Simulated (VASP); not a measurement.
# LaHg (Pm-3m) in VASP: single point with PBEsol

Aim: the single point of LaHg with PBEsol.

Program: VASP 6.6.1. These are calculated values, not measurements. Logs are shortened: lines on timing, memory, paths and dates and some standing lists are left out, and cuts for length are marked.

## (1) The cell of the first run

It takes space group Pm-3m (No. 221, cubic). The conventional cell has a = 3.836 Å, b = 3.836 Å, c = 3.836 Å, α = 90.00°, β = 90.00°, γ = 90.00°. Within 4.4 Å of La (site symmetry m-3m) lie 8 Hg at 3.32 Å and 6 La at 3.84 Å. Within 4.4 Å of Hg (site symmetry m-3m) lie 8 La at 3.32 Å and 6 Hg at 3.84 Å.

## (2) Single point, PBEsol

The input, INCAR:

```
SYSTEM = LaHg
PREC = Accurate
ENCUT = 520
EDIFF = 1E-6
ISMEAR = 1
SIGMA = 0.2
LREAL = .FALSE.
LASPH = .TRUE.
NELM = 60
ALGO = Fast
ISIF = 2
LWAVE = .FALSE.
LCHARG = .FALSE.
GGA = PS
NBANDS = 31
```

The input, KPOINTS:

```
regular mesh
0
G
  12 8 8
  0 0 0
```

The input, POSCAR:

```
LaHg
1.0
   -3.8363869760      0.0000000000      0.0000000000
    0.0000000000     -3.8363869760     -3.8363869760
    0.0000000000     -3.8363869760      3.8363869760
La Hg
2 2
Direct
    0.5000000000      0.0000000000      0.5000000000
    0.5000000000      0.5000000000      0.0000000000
    0.0000000000      0.5000000000      0.5000000000
    0.0000000000      0.0000000000      0.0000000000
```

Potentials or basis: VASP PAW PBE potentials, release 64 (La, Hg).

On the command line:

```
$ cat potpaw_PBE.64/La/POTCAR potpaw_PBE.64/Hg/POTCAR > POTCAR
$ mpirun -np 1 vasp_std > vasp.out
```

OUTCAR:

```text
SYSTEM = LaHg
   PREC = Accurate
   ENCUT = 520
   EDIFF = 1E-6
   ISMEAR = 1
   LREAL = .FALSE.
   LASPH = .TRUE.
   NELM = 60
   ISIF = 2
   GGA = PS

 ion  position               nearest neighbor table
   1  0.500  0.000  0.500-   3 3.32   4 3.32   4 3.32   3 3.32   3 3.32   4 3.32   4 3.32   3 3.32

   2  0.500  0.500  0.000-   3 3.32   4 3.32   3 3.32   4 3.32   3 3.32   4 3.32   3 3.32   4 3.32

   3  0.000  0.500  0.500-   1 3.32   2 3.32   2 3.32   1 3.32   1 3.32   2 3.32   2 3.32   1 3.32
                             4 3.84   4 3.84   4 3.84   4 3.84
   4  0.000  0.000  0.000-   1 3.32   2 3.32   1 3.32   2 3.32   1 3.32   2 3.32   1 3.32   2 3.32
                             3 3.84   3 3.84   3 3.84   3 3.84

  LATTYP: Found a simple tetragonal cell.
 ALAT       =     5.4254704920
 C/A-ratio  =     0.7071067812

  Lattice vectors:

 A1 = (   0.0000000000,  -3.8363869760,  -3.8363869760)
 A2 = (   0.0000000000,  -3.8363869760,   3.8363869760)
 A3 = (  -3.8363869760,   0.0000000000,   0.0000000000)

Analysis of symmetry for initial positions (statically):
=====================================================================
 Subroutine PRICEL returns following result:

  LATTYP: Found a simple cubic cell.
 ALAT       =     3.8363869760

  Lattice vectors:

 A1 = (  -3.8363869760,   0.0000000000,   0.0000000000)
 A2 = (   0.0000000000,   0.0000000000,  -3.8363869760)
 A3 = (   0.0000000000,  -3.8363869760,   0.0000000000)

   2 primitive cells build up your supercell.

 Routine SETGRP: Setting up the symmetry group for a
 simple tetragonal supercell.

 Subroutine GETGRP returns: Found 16 space group operations
 (whereof 16 operations were pure point group operations)
 out of a pool of 16 trial point group operations.

The static configuration has the point symmetry D_4h.

Analysis of symmetry for dynamics (positions and initial velocities):
=====================================================================
 Subroutine PRICEL returns following result:

  LATTYP: Found a simple cubic cell.
 ALAT       =     3.8363869760

  Lattice vectors:

 A1 = (  -3.8363869760,   0.0000000000,   0.0000000000)
 A2 = (   0.0000000000,   0.0000000000,  -3.8363869760)
 A3 = (   0.0000000000,  -3.8363869760,   0.0000000000)

   2 primitive cells build up your supercell.

 Routine SETGRP: Setting up the symmetry group for a
 simple tetragonal supercell.

 Subroutine GETGRP returns: Found 16 space group operations
 (whereof 16 operations were pure point group operations)
 out of a pool of 16 trial point group operations.

The dynamic configuration has the point symmetry D_4h.

 Subroutine INISYM returns: Found 16 space group operations
 (whereof 16 operations are pure point group operations),
 and found     2 'primitive' translations

----------------------------------------------------------------------------------------

                                     Primitive cell

  volume of cell :      56.4634

  direct lattice vectors                    reciprocal lattice vectors
    -3.836386976  0.000000000  0.000000000    -0.260661921  0.000000000  0.000000000
     0.000000000  0.000000000 -3.836386976     0.000000000  0.000000000 -0.260661921
     0.000000000 -3.836386976  0.000000000     0.000000000 -0.260661921  0.000000000

  length of vectors
     3.836386976  3.836386976  3.836386976     0.260661921  0.260661921  0.260661921

  position of ions in fractional coordinates (direct lattice)
     0.500000000  0.500000000  0.500000000
     0.000000000  0.000000000  0.000000000

  ion indices of the primitive-cell ions
   primitive index   ion index
                 1           1
                 2           3

----------------------------------------------------------------------------------------

 KPOINTS: regular mesh

Automatic generation of k-mesh.
 Grid dimensions read from file:
 generate k-points for:   12    8    8

 Generating k-lattice:

  Cartesian coordinates                     Fractional coordinates (reciprocal lattice)
    -0.021721827  0.000000000  0.000000000     0.083333333  0.000000000  0.000000000
     0.000000000 -0.016291370 -0.016291370     0.000000000  0.125000000  0.000000000
     0.000000000 -0.016291370  0.016291370     0.000000000  0.000000000  0.125000000

  Length of vectors
     0.021721827  0.023039477  0.023039477

  Shift w.r.t. Gamma in fractional coordinates (k-lattice)
     0.000000000  0.000000000  0.000000000

 Subroutine IBZKPT returns following result:
 ===========================================

 Found    105 irreducible k-points:

 Following reciprocal coordinates:
            Coordinates               Weight
  0.000000  0.000000  0.000000      1.000000
  0.083333  0.000000  0.000000      2.000000
  0.166667  0.000000  0.000000      2.000000
  0.250000  0.000000  0.000000      2.000000
  0.333333  0.000000  0.000000      2.000000
  0.416667  0.000000  0.000000      2.000000
[... 16 lines left out ...]
  0.083333  0.375000  0.000000      8.000000
  0.166667  0.375000  0.000000      8.000000
 [... further k-points ...]
   k-points           NKPTS =    105   k-points in BZ     NKDIM =    105   number of bands    NBANDS=     31
   number of dos      NEDOS =    301   number of ions     NIONS =      4
   total plane-waves  NPLWV =  48000
   dimension x,y,z NGX =    30 NGY =   40 NGZ =   40
   dimension x,y,z NGXF=    60 NGYF=   80 NGZF=   80
   ions per type =               2   2
   NGX,Y,Z   is equivalent  to a cutoff of  13.00, 12.26, 12.26 a.u.
   NGXF,Y,Z  is equivalent  to a cutoff of  26.00, 24.51, 24.51 a.u.
 SYSTEM =  LaHg
   PREC   = accura    normal or accurate (medium, high low for compatibility)
   ISTART =      0    job   : 0-new  1-cont  2-samecut
   ICHARG =      2    charge: 1-file 2-atom 10-const
   ISPIN  =      1    spin polarized calculation?
   LNONCOLLINEAR =      F non collinear calculations
   LSORBIT =      F    spin-orbit coupling
   LASPH  =      T    aspherical Exc in radial PAW
   ENCUT  =  520.0 eV  38.22 Ry    6.18 a.u.   7.13 10.09 10.09*2*pi/ulx,y,z
   NELM   =     60;   NELMIN=  2; NELMDL= -5     # of ELM steps
   EDIFF  = 0.1E-05   stopping-criterion for ELM
   LREAL  =      F    real-space projection
   EDIFFG = 0.1E-04   stopping-criterion for IOM
   NSW    =      0    number of steps for IOM
   IBRION =     -1    ionic relax: 0-MD 1-quasi-New 2-CG
   NFREE  =      0    steps in history (QN), initial steepest desc. (CG)
   ISIF   =      2    stress and relaxation
   ISYM   =      2    0-nonsym 1-usesym 2-fastsym
   POTIM  = 0.5000    time-step for ionic-motion
   TEBEG  =    0.0;   TEEND  =   0.0 temperature during run
   PSTRESS=    0.0 pullay stress
   NELECT =      46.0000    total number of electrons
   NUPDOWN=      -1.0000    fix difference up-down
   EMIN   =  10.00;   EMAX   =-10.00  energy-range for DOS
   EFERMI =   0.00;   METHOD = LEGACY
   ISMEAR =     1;   SIGMA  =   0.20  broadening in eV -4-tet -1-fermi 0-gaus
   EFERMI_NEDOS =   21; number of points for ismear=-14 and -15
   IALGO  =     68    algorithm
   IMIX   =      4    mixing-type and parameters
     AMIX     =   0.40;   BMIX     =  1.00
     AMIX_MAG =   1.60;   BMIX_MAG =  1.00
  volume/ion in A,a.u.               =      28.23       190.52
  Fermi-wavevector in a.u.,A,eV,Ry     =   1.213561  2.293298 20.037721  1.472731
  Thomas-Fermi vector in A             =   2.349009
   LORBIT       =      0    0 simple, 1 ext, 2 COOP (PROOUT), +10 PAW based schemes
   GGA     = PS    functional components
   LHFCALC =     F    Hartree Fock is set to
   AEXX    =    0.0000 exact exchange contribution
   IVDW    =     0    specifies the selected vdW correction
   LEPSILON=     F    determine dielectric tensor
   LRPA    =     F    only Hartree local field effects (RPA)
 non-spin polarized calculation
 RMM-DIIS sequential band-by-band and
 Methfessel and Paxton  Order N= 1 SIGMA  =   0.20
  energy-cutoff  :      520.00
  volume of cell :      112.93
 maximum number of plane-waves:      3078
 NGX is ok and might be reduce to    30
   NGX = 15   NGY = 21   NGZ = 21

 number of electron      46.0000005 magnetization

 Free energy of the ion-electron system (eV)
  ---------------------------------------------------
  ext. energy  EPLUGINS =         0.00000000
  ---------------------------------------------------
  free energy    TOTEN  =       -14.02147379 eV

  energy without entropy =      -14.01082364  energy(sigma->0) =      -14.01792374

 E-fermi :   6.6679     XC(G=0): -10.5560

 val. band max:        6.6586029760   @ k =   0.5000   0.2500   0.1250
 cond. band min:       6.6786421861   @ k =   0.0833   0.2500   0.0000
 fundamental gap:      0.0200392101
 Fermi energy:         6.6678519590

 k-point     1 :       0.0000    0.0000    0.0000
  band No.  band energies     occupation
      1     -26.3676      2.00000
      2     -26.2634      2.00000
      3     -10.3511      2.00000
      4     -10.3511      2.00000
      5      -9.7826      2.00000
      6      -9.7820      2.00000
[... 23 lines left out ...]
     30       8.3291     -0.00000
     31       8.3512     -0.00000

 k-point     2 :       0.0833    0.0000    0.0000
  band No.  band energies     occupation
      1     -26.3640      2.00000
      2     -26.2601      2.00000
      3     -10.3474      2.00000
      4     -10.3474      2.00000
      5      -9.8369      2.00000
      6      -9.7791      2.00000
[... 23 lines left out ...]
     30       8.3277     -0.00000
     31       8.3519     -0.00000

 k-point     3 :       0.1667    0.0000    0.0000
  band No.  band energies     occupation
      1     -26.3540      2.00000
      2     -26.2509      2.00000
      3     -10.3372      2.00000
      4     -10.3372      2.00000
      5      -9.9810      2.00000
      6      -9.8227      2.00000
[... 23 lines left out ...]
     30       8.3646     -0.00000
     31       8.4110     -0.00000

 k-point     4 :       0.2500    0.0000    0.0000
  band No.  band energies     occupation
      1     -26.3404      2.00000
      2     -26.2383      2.00000
      3     -10.3232      2.00000
      4     -10.3232      2.00000
      5     -10.1688      2.00000
      6      -9.9868      2.00000
[... 23 lines left out ...]
     30       8.3364     -0.00000
     31       8.3739     -0.00000

 k-point     5 :       0.3333    0.0000    0.0000
  band No.  band energies     occupation
      1     -26.3266      2.00000
      2     -26.2257      2.00000
      3     -10.3474      2.00000
      4     -10.3092      2.00000
      5     -10.3092      2.00000
      6     -10.1442      2.00000
[... 23 lines left out ...]
     30       8.3574     -0.00000
     31       8.3800     -0.00000
[... 542 lines left out ...]
     30       8.3686     -0.00000
     31       8.3893     -0.00000

 k-point    22 :       0.0000    0.3750    0.0000
  band No.  band energies     occupation
      1     -26.3345      2.00000
      2     -26.2946      2.00000
      3     -10.2400      2.00000
      4     -10.1864      2.00000
      5     -10.0269      2.00000
      6      -9.9693      2.00000
[... 23 lines left out ...]
     30       8.3207     -0.00000
     31       8.3540     -0.00000

 k-point    23 :       0.0833    0.3750    0.0000
  band No.  band energies     occupation
      1     -26.3311      2.00000
      2     -26.2913      2.00000
      3     -10.2323      2.00000
      4     -10.1827      2.00000
      5     -10.0202      2.00000
      6      -9.9659      2.00000
[... 23 lines left out ...]
     30       8.4009     -0.00000
     31       8.4588     -0.00000

 k-point    24 :       0.1667    0.3750    0.0000
  band No.  band energies     occupation
      1     -26.3216      2.00000
      2     -26.2821      2.00000
      3     -10.2114      2.00000
      4     -10.1726      2.00000
      5     -10.0063      2.00000
      6      -9.9566      2.00000
[... 23 lines left out ...]
     30       8.1395     -0.00000
     31       8.4745     -0.00000

 [... further k-points ...]
[... 5 lines left out ...]
  --------------------------------------------------------------------------------------
  -------------------------------------------------------------------------------------
  Total        0.0396265      0.0196401      0.0196401     -0.0000000      0.0000000      0.0000000
  in kB        0.5622109      0.2786494      0.2786494     -0.0000000      0.0000000      0.0000000
  external PRESSURE =       0.3731699 kB  Pullay stress =       0.0000000 kB

 VOLUME and BASIS-vectors are now :
 -----------------------------------------------------------------------------
  energy-cutoff  :      520.00
  volume of cell :      112.93
      direct lattice vectors                 reciprocal lattice vectors
    -3.836386976  0.000000000  0.000000000    -0.260661921  0.000000000  0.000000000
     0.000000000 -3.836386976 -3.836386976     0.000000000 -0.130330961 -0.130330961
     0.000000000 -3.836386976  3.836386976     0.000000000 -0.130330961  0.130330961

 POSITION                                       TOTAL-FORCE (eV/Angst)
 -----------------------------------------------------------------------------------
     -1.91819     -1.91819      1.91819         0.000000     -0.000000     -0.000000
     -1.91819     -1.91819     -1.91819         0.000000     -0.000000      0.000000
      0.00000     -3.83639      0.00000         0.000000      0.000000     -0.000000
      0.00000      0.00000      0.00000         0.000000      0.000000     -0.000000
 -----------------------------------------------------------------------------------
    total drift:                               -0.000000     -0.000000     -0.000000

  FREE ENERGIE OF THE ION-ELECTRON SYSTEM (eV)
  ---------------------------------------------------
  free  energy   TOTEN  =       -14.0214737928 eV

  energy  without entropy=      -14.0108236397  energy(sigma->0) =      -14.01792374
```

Wall time 16 min (1 thread of AMD EPYC 7R13 (Zen 3), shared host); peak memory 0.46 GiB.

Results:

* Free energy: -14.0215 eV
* Pressure: 0.0 GPa
* Band gap on the k mesh: zero (bands 23 and 24 overlap by 2.77 eV)

Caveat: the PAW data sets were made with another functional, which shifts forces and pressure a little; spin-orbit coupling is left out, which moves the levels of the heavy elements.
